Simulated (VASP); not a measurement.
# Which magnetic order does Ba2FeMoO6 take?, part 2 of 3

Wanted: the lowest of several collinear orders of Ba2FeMoO6. The start is a cell from a database of measured crystal structures.

VASP 6.6.1, plane waves and PAW; the level of theory is named at each step.

Still holding for the runs below: The magnetic state follows from one typed start and may not be the lowest.

So far: Set-up; Magnetic order, 10 atoms, start order ferro.

## Step 2: Magnetic order, 10 atoms, start order ferro (continued)

Level of this step: PBE, DFT+U (Fe d 4.5 eV, Mo d 2 eV), spin-polarised, from parallel moments; plane waves and PAW (Ba_sv, Fe, Mo_sv, O) (VASP).

Valence density in the ac plane of the conventional cell at fractional y = 0.000, with atoms of Fe and Mo and O within 0.2 Å of it. It is the smooth field of the valence electrons, not physical close to the nuclei.

Ten even steps from '0' (0.0 e/Å³) to '9' (7.4 e/Å³), each cell a mean:
```
96213762003861014752138
42001220001210001210013
10000000000000000000001
21000000000110000000002
73000000002541000000015
94100000014972000000027
52000000003751000000014
10000000001220000000001
00000000000110000000000
21000221002431001210001
73002673126983125741016
94103894127994127951028
52001442014762013420013
10000010001220000100000
00000000000110000000000
21000000002431000000002
83000000014972000000026
94100000004862000000027
42000000001320000000013
10000000000000000000001
21000100000100000100002
74102431002431002431026
97214982015972015972149
```
Columns run along a (8.1 Å), rows up along c (8.1 Å), edges of the conventional cell, whose origin can differ from the input's. Atoms in or near the plane, at fractional coordinates: Fe at (0.50, 0.00), Fe at (0.00, 0.50), Mo at (0.00, 0.00), Mo at (0.50, 0.50), O at (0.24, 0.00), O at (0.74, 0.50), O at (0.76, 0.00), O at (0.26, 0.50), O at (0.00, 0.24), O at (0.50, 0.74), O at (0.50, 0.26), O at (0.00, 0.76).

The largest moment at the end is 4.11 μB, and the moments of the cell sum to 4.00 μB.

## Step 3: Magnetic order, 20 atoms, start order antiferro q=(0,0,1/2)

This step: PBE, DFT+U (Fe d 4.5 eV, Mo d 2 eV), spin-polarised, from moments of both signs; plane waves and PAW (Ba_sv, Fe, Mo_sv, O) (VASP 6.6.1).

System of this step: Ba2FeMoO6. Symmetry: Fm-3m, No. 225, cubic system. The conventional cell has a = 8.069 Å, b = 8.069 Å, c = 8.069 Å, α = 90.00°, β = 90.00°, γ = 90.00°. Nearest to Ba lie 12 O at 2.85 Å. Nearest to Fe lie 6 O at 2.07 Å. Mo has 6 O at 1.96 Å nearest. Nearest to O lie 1 Mo at 1.96 Å and 1 Fe at 2.07 Å and 4 Ba at 2.85 Å. Farther neighbours and most contacts between anions are not listed.

INCAR

```
SYSTEM = Ba2FeMoO6
PREC = Normal
ENCUT = 480
EDIFF = 1E-06
NELM = 150
ISMEAR = -1
SIGMA = 0.05
LREAL = Auto
ALGO = Normal
GGA = PE
NBANDS = 98
ISPIN = 2
MAGMOM = 0 0 0 0 4 -4 2 -2 0 0 0 0 0 0 0 0 0 0 0 0
LDAU = .TRUE.
LDAUTYPE = 2
LDAUL = -1 2 2 -1
LDAUU = 0 4.5 2 0
LDAUJ = 0 0 0 0
LDAUPRINT = 1
LASPH = .TRUE.
LMAXMIX = 4
LORBIT = 11
LWAVE = .FALSE.
LCHARG = .TRUE.
KPAR = 4
AMIX = 0.2
BMIX = 1E-04
AMIX_MAG = 0.8
BMIX_MAG = 1E-04
```

POSCAR

```
Ba2FeMoO6
1.0
    0.0000000000      4.0345000000      4.0345000000
    4.0345000000      0.0000000000      4.0345000000
    8.0690000000      8.0690000000      0.0000000000
Ba Fe Mo O
4 2 2 12
Direct
    0.2500000000      0.2500000000      0.1250000000
    0.2500000000      0.2500000000      0.6250000000
    0.7500000000      0.7500000000      0.3750000000
    0.7500000000      0.7500000000      0.8750000000
    0.5000000000      0.5000000000      0.2500000000
    0.5000000000      0.5000000000      0.7500000000
    0.0000000000      0.0000000000      0.0000000000
    0.0000000000      0.0000000000      0.5000000000
    0.7568000000      0.2432000000      0.1216000000
    0.7568000000      0.2432000000      0.6216000000
    0.2432000000      0.7568000000      0.1216000000
    0.2432000000      0.7568000000      0.6216000000
    0.2432000000      0.7568000000      0.3784000000
    0.2432000000      0.7568000000      0.8784000000
    0.7568000000      0.2432000000      0.3784000000
    0.7568000000      0.2432000000      0.8784000000
    0.2432000000      0.2432000000      0.3784000000
    0.2432000000      0.2432000000      0.8784000000
    0.7568000000      0.7568000000      0.1216000000
    0.7568000000      0.7568000000      0.6216000000
```

KPOINTS

```
Automatic mesh
0
Gamma
8 8 4
0 0 0
```

Potentials, in the order of the species: Ba_sv, Fe, Mo_sv and O (PBE family, release 64).

Run with:

```console
$ mpirun -np 4 vasp_std
```

What it wrote:

```text
[banner, memory and clock lines left out]
running    4 mpi-ranks, on    1 nodes
 distrk:  each k-point on    1 cores,    4 groups
 distr:  one band on    1 cores,    1 groups

 POSCAR found type information on POSCAR BaFeMoO
 POSCAR found :  4 types and      20 ions
 LDA part: xc-table for (Slater+PW92), standard interpolation
|                                                                             |
|           W    W    AA    RRRRR   N    N  II  N    N   GGGG   !!!           |
|           W    W   A  A   R    R  NN   N  II  NN   N  G    G  !!!           |
|           W    W  A    A  R    R  N N  N  II  N N  N  G       !!!           |
|           W WW W  AAAAAA  RRRRR   N  N N  II  N  N N  G  GGG   !            |
|           WW  WW  A    A  R   R   N   NN  II  N   NN  G    G                |
|           W    W  A    A  R    R  N    N  II  N    N   GGGG   !!!           |
|                                                                             |
|     Your reciprocal lattice and k-lattice belong to different lattice       |
|     classes:                                                                |
|                                                                             |
|        The reciprocal lattice is rhombohedral (trigonal),                   |
|        whereas your k-lattice is body-centered cubic.                       |
|                                                                             |
|     Results are often still useful ...                                      |
|                                                                             |

 POSCAR, INCAR and KPOINTS ok, starting setup
 FFT: planning ... GRIDC
 FFT: planning ... GRID_SOFT
 FFT: planning ... GRID
 WAVECAR not read
 entering main loop
       N       E                     dE             d eps       ncg     rms          rms(c)
DAV:   1     0.168924606851E+04    0.16892E+04   -0.74254E+04 13864   0.153E+03
DAV:   2     0.481746368508E+02   -0.16411E+04   -0.15402E+04 14612   0.428E+02
DAV:   3    -0.165712128172E+03   -0.21389E+03   -0.20733E+03 16406   0.166E+02
DAV:   4    -0.177504352182E+03   -0.11792E+02   -0.11610E+02 20488   0.419E+01
DAV:   5    -0.177974506214E+03   -0.47015E+00   -0.46821E+00 21888   0.701E+00    0.782E+01
DAV:   6    -0.144958441467E+03    0.33016E+02   -0.74720E+01 20448   0.433E+01    0.497E+01
DAV:   7    -0.142629169083E+03    0.23293E+01   -0.34451E+01 20512   0.448E+01    0.379E+01
DAV:   8    -0.142576921252E+03    0.52248E-01   -0.11832E+01 20260   0.319E+01    0.244E+01
DAV:   9    -0.142108260504E+03    0.46866E+00   -0.19108E+00 21112   0.237E+01    0.163E+01
DAV:  10    -0.142313075382E+03   -0.20481E+00   -0.11288E+00 19888   0.595E+00    0.787E+00
DAV:  11    -0.142099609504E+03    0.21347E+00   -0.90636E-01 19898   0.895E+00    0.982E-01
DAV:  12    -0.142108620192E+03   -0.90107E-02   -0.72645E-02 17184   0.109E+00    0.611E-01
DAV:  13    -0.142112119246E+03   -0.34991E-02   -0.22237E-02 20456   0.114E+00    0.645E-01
DAV:  14    -0.142114275446E+03   -0.21562E-02   -0.73888E-03 20352   0.599E-01    0.427E-01
DAV:  15    -0.142117709431E+03   -0.34340E-02   -0.39465E-03 20526   0.213E-01    0.446E-01
DAV:  16    -0.142111273973E+03    0.64355E-02   -0.16325E-02 20328   0.689E-01    0.535E-01
DAV:  17    -0.142106061270E+03    0.52127E-02   -0.54774E-02 19724   0.478E-01    0.389E-01
DAV:  18    -0.142106881289E+03   -0.82002E-03   -0.11052E-03 19544   0.277E-01    0.234E-01
DAV:  19    -0.142107544613E+03   -0.66332E-03   -0.44857E-03 18692   0.279E-01    0.159E-01
DAV:  20    -0.142107650021E+03   -0.10541E-03   -0.41767E-03 20568   0.310E-01    0.747E-02
DAV:  21    -0.142107645696E+03    0.43246E-05   -0.10170E-03 20828   0.166E-01    0.664E-02
DAV:  22    -0.142107688265E+03   -0.42569E-04   -0.14939E-04 18336   0.409E-02    0.496E-02
DAV:  23    -0.142107725548E+03   -0.37283E-04   -0.11574E-04 19366   0.408E-02    0.332E-02
DAV:  24    -0.142107742704E+03   -0.17156E-04   -0.52471E-05 17440   0.223E-02    0.226E-02
DAV:  25    -0.142107742085E+03    0.61846E-06   -0.64708E-05 18242   0.302E-02    0.992E-03
DAV:  26    -0.142107745453E+03   -0.33682E-05   -0.11734E-05 14240   0.114E-02    0.870E-03
DAV:  27    -0.142107747092E+03   -0.16390E-05   -0.49614E-06 12668   0.854E-03    0.732E-03
DAV:  28    -0.142107747933E+03   -0.84017E-06   -0.23128E-06 10376   0.497E-03
   1 F= -.14210775E+03 E0= -.14208367E+03  d E =-.481650E-01  mag=     0.0000
```

Elapsed: 14 min, on 4 MPI ranks of Intel Xeon Platinum 8375C at 2.90GHz (Ice Lake), shared host; peak memory 3.9 GiB; 57 min of CPU time.

Parts of OUTCAR (step 3):

```text
  LATTYP: Found a trigonal (rhomboedric) cell.
 ALAT       =     9.8824663673
 COS(alpha) =     0.8333333333

 Subroutine GETGRP returns: Found 12 space group operations
 (whereof 12 operations were pure point group operations)

The static configuration has the point symmetry D_3d.

 Found     35 irreducible k-points:

   k-points           NKPTS =     35   k-points in BZ     NKDIM =     35   number of bands    NBANDS=     98

   dimension x,y,z NGX =    32 NGY =   32 NGZ =   64
   dimension x,y,z NGXF=    64 NGYF=   64 NGZF=  128

   ENCUT  =  480.0 eV  35.28 Ry    5.94 a.u.  10.19 10.19 20.39*2*pi/ulx,y,z

   NELECT =     156.0000    total number of electrons

atom =   5  type =  2  l = 2

 onsite density matrix

spin component  1

  0.9740  0.0000  0.0000  0.0000  0.0000
  0.0000  0.9740  0.0000 -0.0000 -0.0000
  0.0000  0.0000  1.0332  0.0000 -0.0000
  0.0000 -0.0000  0.0000  0.9740  0.0000
  0.0000 -0.0000 -0.0000  0.0000  1.0332

spin component  2

  0.1971 -0.0030 -0.0023 -0.0030 -0.0000
 -0.0030  0.1971 -0.0011  0.0030  0.0020
 -0.0023 -0.0011  0.1713 -0.0011 -0.0000
 -0.0030  0.0030 -0.0011  0.1971 -0.0020
 -0.0000  0.0020 -0.0000 -0.0020  0.1713

 occupancies and eigenvectors

  o =  0.1709  v =  0.0000  0.0000  0.0000  0.0000  0.0000 -0.0164  0.0749 -0.1677 -0.0913 -0.9786      0.0000  0.0000  0.0000  0.0000  0.0000  0.0000  0.0000  0.0000  0.0000  0.0000
  o =  0.1709  v =  0.0000  0.0000  0.0000  0.0000  0.0000 -0.0960 -0.0622 -0.9786 -0.0337  0.1677      0.0000  0.0000  0.0000  0.0000  0.0000  0.0000  0.0000  0.0000  0.0000  0.0000
  o =  0.1944  v =  0.0000  0.0000  0.0000  0.0000  0.0000 -0.0029  0.7006  0.0004 -0.7035  0.1193      0.0000  0.0000  0.0000  0.0000  0.0000  0.0000  0.0000  0.0000  0.0000  0.0000
  o =  0.1944  v =  0.0000  0.0000  0.0000  0.0000  0.0000  0.8107  0.4079 -0.1193  0.4028  0.0004      0.0000  0.0000  0.0000  0.0000  0.0000  0.0000  0.0000  0.0000  0.0000  0.0000
  o =  0.2032  v =  0.0000  0.0000  0.0000  0.0000  0.0000 -0.5774  0.5774  0.0000  0.5774  0.0000      0.0000  0.0000  0.0000  0.0000  0.0000  0.0000  0.0000  0.0000  0.0000  0.0000
  o =  0.9740  v =  0.5774 -0.5774  0.0000 -0.5774 -0.0000  0.0000  0.0000  0.0000  0.0000  0.0000      0.0000  0.0000  0.0000  0.0000  0.0000  0.0000  0.0000  0.0000  0.0000  0.0000
  o =  0.9740  v =  0.0000 -0.7071  0.0000  0.7071 -0.0006  0.0000  0.0000  0.0000  0.0000  0.0000      0.0000  0.0000  0.0000  0.0000  0.0000  0.0000  0.0000  0.0000  0.0000  0.0000
  o =  0.9740  v = -0.8165 -0.4082  0.0006 -0.4082 -0.0000  0.0000  0.0000  0.0000  0.0000  0.0000      0.0000  0.0000  0.0000  0.0000  0.0000  0.0000  0.0000  0.0000  0.0000  0.0000
  o =  1.0332  v = -0.0005 -0.0002 -1.0000 -0.0002 -0.0000  0.0000  0.0000  0.0000  0.0000  0.0000      0.0000  0.0000  0.0000  0.0000  0.0000  0.0000  0.0000  0.0000  0.0000  0.0000
  o =  1.0332  v =  0.0000 -0.0004 -0.0000  0.0004  1.0000  0.0000  0.0000  0.0000  0.0000  0.0000      0.0000  0.0000  0.0000  0.0000  0.0000  0.0000  0.0000  0.0000  0.0000  0.0000

atom =   6  type =  2  l = 2

 onsite density matrix

spin component  1

  0.1971 -0.0030 -0.0023 -0.0030 -0.0000
 -0.0030  0.1971 -0.0011  0.0030  0.0020
 -0.0023 -0.0011  0.1713 -0.0011  0.0000
 -0.0030  0.0030 -0.0011  0.1971 -0.0020
 -0.0000  0.0020  0.0000 -0.0020  0.1713

spin component  2

  0.9740  0.0000  0.0000  0.0000  0.0000
  0.0000  0.9740  0.0000 -0.0000 -0.0000
  0.0000  0.0000  1.0332  0.0000  0.0000
  0.0000 -0.0000  0.0000  0.9740  0.0000
  0.0000 -0.0000  0.0000  0.0000  1.0332

 occupancies and eigenvectors

  o =  0.1709  v = -0.0974 -0.0487 -0.9929 -0.0487 -0.0000  0.0000  0.0000  0.0000  0.0000  0.0000      0.0000  0.0000  0.0000  0.0000  0.0000  0.0000  0.0000  0.0000  0.0000  0.0000
  o =  0.1709  v =  0.0000  0.0843  0.0000 -0.0843 -0.9929  0.0000  0.0000  0.0000  0.0000  0.0000      0.0000  0.0000  0.0000  0.0000  0.0000  0.0000  0.0000  0.0000  0.0000  0.0000
  o =  0.1944  v =  0.8107  0.4053 -0.1193  0.4053 -0.0000  0.0000  0.0000  0.0000  0.0000  0.0000      0.0000  0.0000  0.0000  0.0000  0.0000  0.0000  0.0000  0.0000  0.0000  0.0000
  o =  0.1944  v =  0.0000 -0.7021 -0.0000  0.7021 -0.1193  0.0000  0.0000  0.0000  0.0000  0.0000      0.0000  0.0000  0.0000  0.0000  0.0000  0.0000  0.0000  0.0000  0.0000  0.0000
  o =  0.2032  v = -0.5774  0.5774 -0.0000  0.5774 -0.0000  0.0000  0.0000  0.0000  0.0000  0.0000      0.0000  0.0000  0.0000  0.0000  0.0000  0.0000  0.0000  0.0000  0.0000  0.0000
  o =  0.9740  v =  0.0000  0.0000  0.0000  0.0000  0.0000  0.5774 -0.5774 -0.0000 -0.5774  0.0000      0.0000  0.0000  0.0000  0.0000  0.0000  0.0000  0.0000  0.0000  0.0000  0.0000
  o =  0.9740  v =  0.0000  0.0000  0.0000  0.0000  0.0000 -0.8161 -0.3852  0.0006 -0.4309  0.0000      0.0000  0.0000  0.0000  0.0000  0.0000  0.0000  0.0000  0.0000  0.0000  0.0000
  o =  0.9740  v =  0.0000  0.0000  0.0000  0.0000  0.0000 -0.0264 -0.7199  0.0000  0.6935 -0.0006      0.0000  0.0000  0.0000  0.0000  0.0000  0.0000  0.0000  0.0000  0.0000  0.0000
  o =  1.0332  v =  0.0000  0.0000  0.0000  0.0000  0.0000  0.0005  0.0002  1.0000  0.0002  0.0000      0.0000  0.0000  0.0000  0.0000  0.0000  0.0000  0.0000  0.0000  0.0000  0.0000
[...]
83       6.3639      0.00000
     84       6.9980      0.00000
     85       7.0124      0.00000
    ...

 k-point     2 :       0.1250    0.0000    0.0000
  band No.  band energies     occupation
    ...
     76       3.3502      1.00000
     77       3.3830      1.00000
     78       5.5208      0.97178
     79       5.5622      0.93762
     80       5.5993      0.87751
     81       6.2774      0.00001
     82       6.3987      0.00000
     83       6.4417      0.00000
     84       6.9631      0.00000
     85       6.9788      0.00000
    ...

 k-point     3 :       0.2500    0.0000    0.0000
  band No.  band energies     occupation
    ...
     74       3.1760      1.00000
     75       3.2628      1.00000
     76       3.3061      1.00000
     77       3.3193      1.00000
     78       5.5541      0.94650
     79       5.7918      0.13208
     80       5.8530      0.04290
     81       6.2280      0.00002
     82       6.5697      0.00000
     83       6.6090      0.00000
    ...

 k-point     4 :       0.3750    0.0000    0.0000
  band No.  band energies     occupation
    ...
     74       3.0874      1.00000
     75       3.1817      1.00000
     76       3.2476      1.00000
     77       3.3071      1.00000
     78       5.4854      0.98588
     79       6.0747      0.00053
     80       6.1354      0.00016
     81       6.2852      0.00001
     82       6.6516      0.00000
     83       6.6748      0.00000
    ...

  Total        7.2195598      7.2195598      7.2195598      0.0191862     -0.0191862     -0.0191862
  in kB       44.0344066     44.0344066     44.0344066      0.1170230     -0.1170230     -0.1170230
  external PRESSURE =      44.0344066 kB  Pullay stress =       0.0000000 kB

  energy-cutoff  :      480.00
  volume of cell :      262.68
      direct lattice vectors                 reciprocal lattice vectors
     0.000000000  4.034500000  4.034500000    -0.123931094  0.123931094  0.123931094
     4.034500000  0.000000000  4.034500000     0.123931094 -0.123931094  0.123931094
     8.069000000  8.069000000  0.000000000     0.061965547  0.061965547 -0.061965547

 POSITION                                       TOTAL-FORCE (eV/Angst)
 -----------------------------------------------------------------------------------
      2.01725      2.01725      2.01725         0.002387      0.002387     -0.002387
      6.05175      6.05175      2.01725         0.002387      0.002387     -0.002387
      6.05175      6.05175      6.05175        -0.002395     -0.002395      0.002395
     10.08625     10.08625      6.05175        -0.002395     -0.002395      0.002395
      4.03450      4.03450      4.03450         0.000748      0.000748     -0.000748
      8.06900      8.06900      4.03450         0.000748      0.000748     -0.000748
      0.00000      0.00000      0.00000        -0.000484     -0.000484      0.000484
      4.03450      4.03450      0.00000        -0.000484     -0.000484      0.000484
      1.96238      4.03450      4.03450         0.004570      0.004461     -0.004461
      5.99688      8.06900      4.03450         0.004570      0.004461     -0.004461
      4.03450      1.96238      4.03450         0.004461      0.004570     -0.004461
      8.06900      5.99688      4.03450         0.004461      0.004570     -0.004461
      6.10662      4.03450      4.03450        -0.004754     -0.004498      0.004498
     10.14112      8.06900      4.03450        -0.004754     -0.004498      0.004498
      4.03450      6.10662      4.03450        -0.004498     -0.004754      0.004498
      8.06900     10.14112      4.03450        -0.004498     -0.004754      0.004498
      4.03450      4.03450      1.96238        -0.004498     -0.004498      0.004754
      8.06900      8.06900      1.96238        -0.004498     -0.004498      0.004754
      4.03450      4.03450      6.10662         0.004461      0.004461     -0.004570
      8.06900      8.06900      6.10662         0.004461      0.004461     -0.004570
 -----------------------------------------------------------------------------------
    total drift:                                0.000067      0.000067     -0.000067

  FREE ENERGIE OF THE ION-ELECTRON SYSTEM (eV)
  ---------------------------------------------------
  free  energy   TOTEN  =      -142.1077479326 eV

  energy  without entropy=     -142.0595829522  energy(sigma->0) =     -142.08366544

 total charge
# of ion       s       p       d       tot
------------------------------------------
    1        2.005   5.646   0.312   7.963
    2        2.005   5.646   0.312   7.963
    3        2.005   5.646   0.312   7.963
    4        2.005   5.646   0.312   7.963
    5        0.325   0.453   5.898   6.677
    6        0.325   0.453   5.898   6.677
    7        2.368   6.347   3.534  12.249
    8        2.368   6.347   3.534  12.249
    9        1.568   3.464   0.000   5.032
   10        1.568   3.464   0.000   5.032
   11        1.568   3.464   0.000   5.032
   12        1.568   3.464   0.000   5.032
   13        1.568   3.464   0.000   5.032
   14        1.568   3.464   0.000   5.032
   15        1.568   3.464   0.000   5.032
   16        1.568   3.464   0.000   5.032
   17        1.568   3.464   0.000   5.032
   18        1.568   3.464   0.000   5.032
   19        1.568   3.464   0.000   5.032
   20        1.568   3.464   0.000   5.032
--------------------------------------------------
tot         32.222  77.750  20.115 130.087

 magnetization (x)
# of ion       s       p       d       tot
------------------------------------------
    1       -0.000  -0.000  -0.001  -0.002
    2        0.000   0.000   0.001   0.002
    3       -0.000  -0.000  -0.001  -0.002
    4        0.000   0.000   0.001   0.002
    5        0.016   0.018   4.049   4.083
    6       -0.016  -0.018  -4.049  -4.083
    7        0.000   0.000   0.002   0.002
    8       -0.000  -0.000  -0.002  -0.002
    9        0.005   0.061   0.000   0.066
   10       -0.005  -0.061   0.000  -0.066
   11        0.005   0.061   0.000   0.066
   12       -0.005  -0.061   0.000  -0.066
   13        0.005   0.061   0.000   0.066
   14       -0.005  -0.061   0.000  -0.066
   15        0.005   0.061   0.000   0.066
   16       -0.005  -0.061   0.000  -0.066
   17        0.005   0.061   0.000   0.066
   18       -0.005  -0.061   0.000  -0.066
   19        0.005   0.061   0.000   0.066
   20       -0.005  -0.061   0.000  -0.066
--------------------------------------------------
tot          0.000   0.000   0.000   0.000

[... 6 further parts left out ...]
[key lines of the parts left out:]
E-fermi :   5.6977
```

Numbers from this step:

```yaml
electronic_cycles: 28
electrons: 156
free_energy_toten: -142.1077 eV
energy_at_zero_smearing: -142.0837 eV
fermi_energy: 5.698 eV
```

Spin moment in the PAW sphere by atom:

```csv
atom,spin moment in the PAW sphere (μB)
Ba1,0.00
Ba2,0.00
Ba3,0.00
Ba4,0.00
Fe5,4.08
Fe6,-4.08
Mo7,0.00
Mo8,0.00
O9,0.07
O10,-0.07
O11,0.07
O12,-0.07
O13,0.07
O14,-0.07
O15,0.07
O16,-0.07
O17,0.07
O18,-0.07
O19,0.07
O20,-0.07
```

[end of part 2 of 3]

[Lines on the potential files, build, host, timing and source positions are cut from VASP's logs without a mark.]

[Logs are printed without paths, hosts, clocks, repeated set-up lines and the standing remarks that a program may print on its own settings, such as how far it seeks lower states.]

[Hosts, paths, dates, database ids (printed as entryN), source tags and the programs' standing remarks are cut or masked in the printed files.]

[Runs that stopped without an error message from VASP are left out.]

[In band tables of VASP the shares of atoms and orbitals are scaled to a sum of 1 inside the atoms' spheres.]
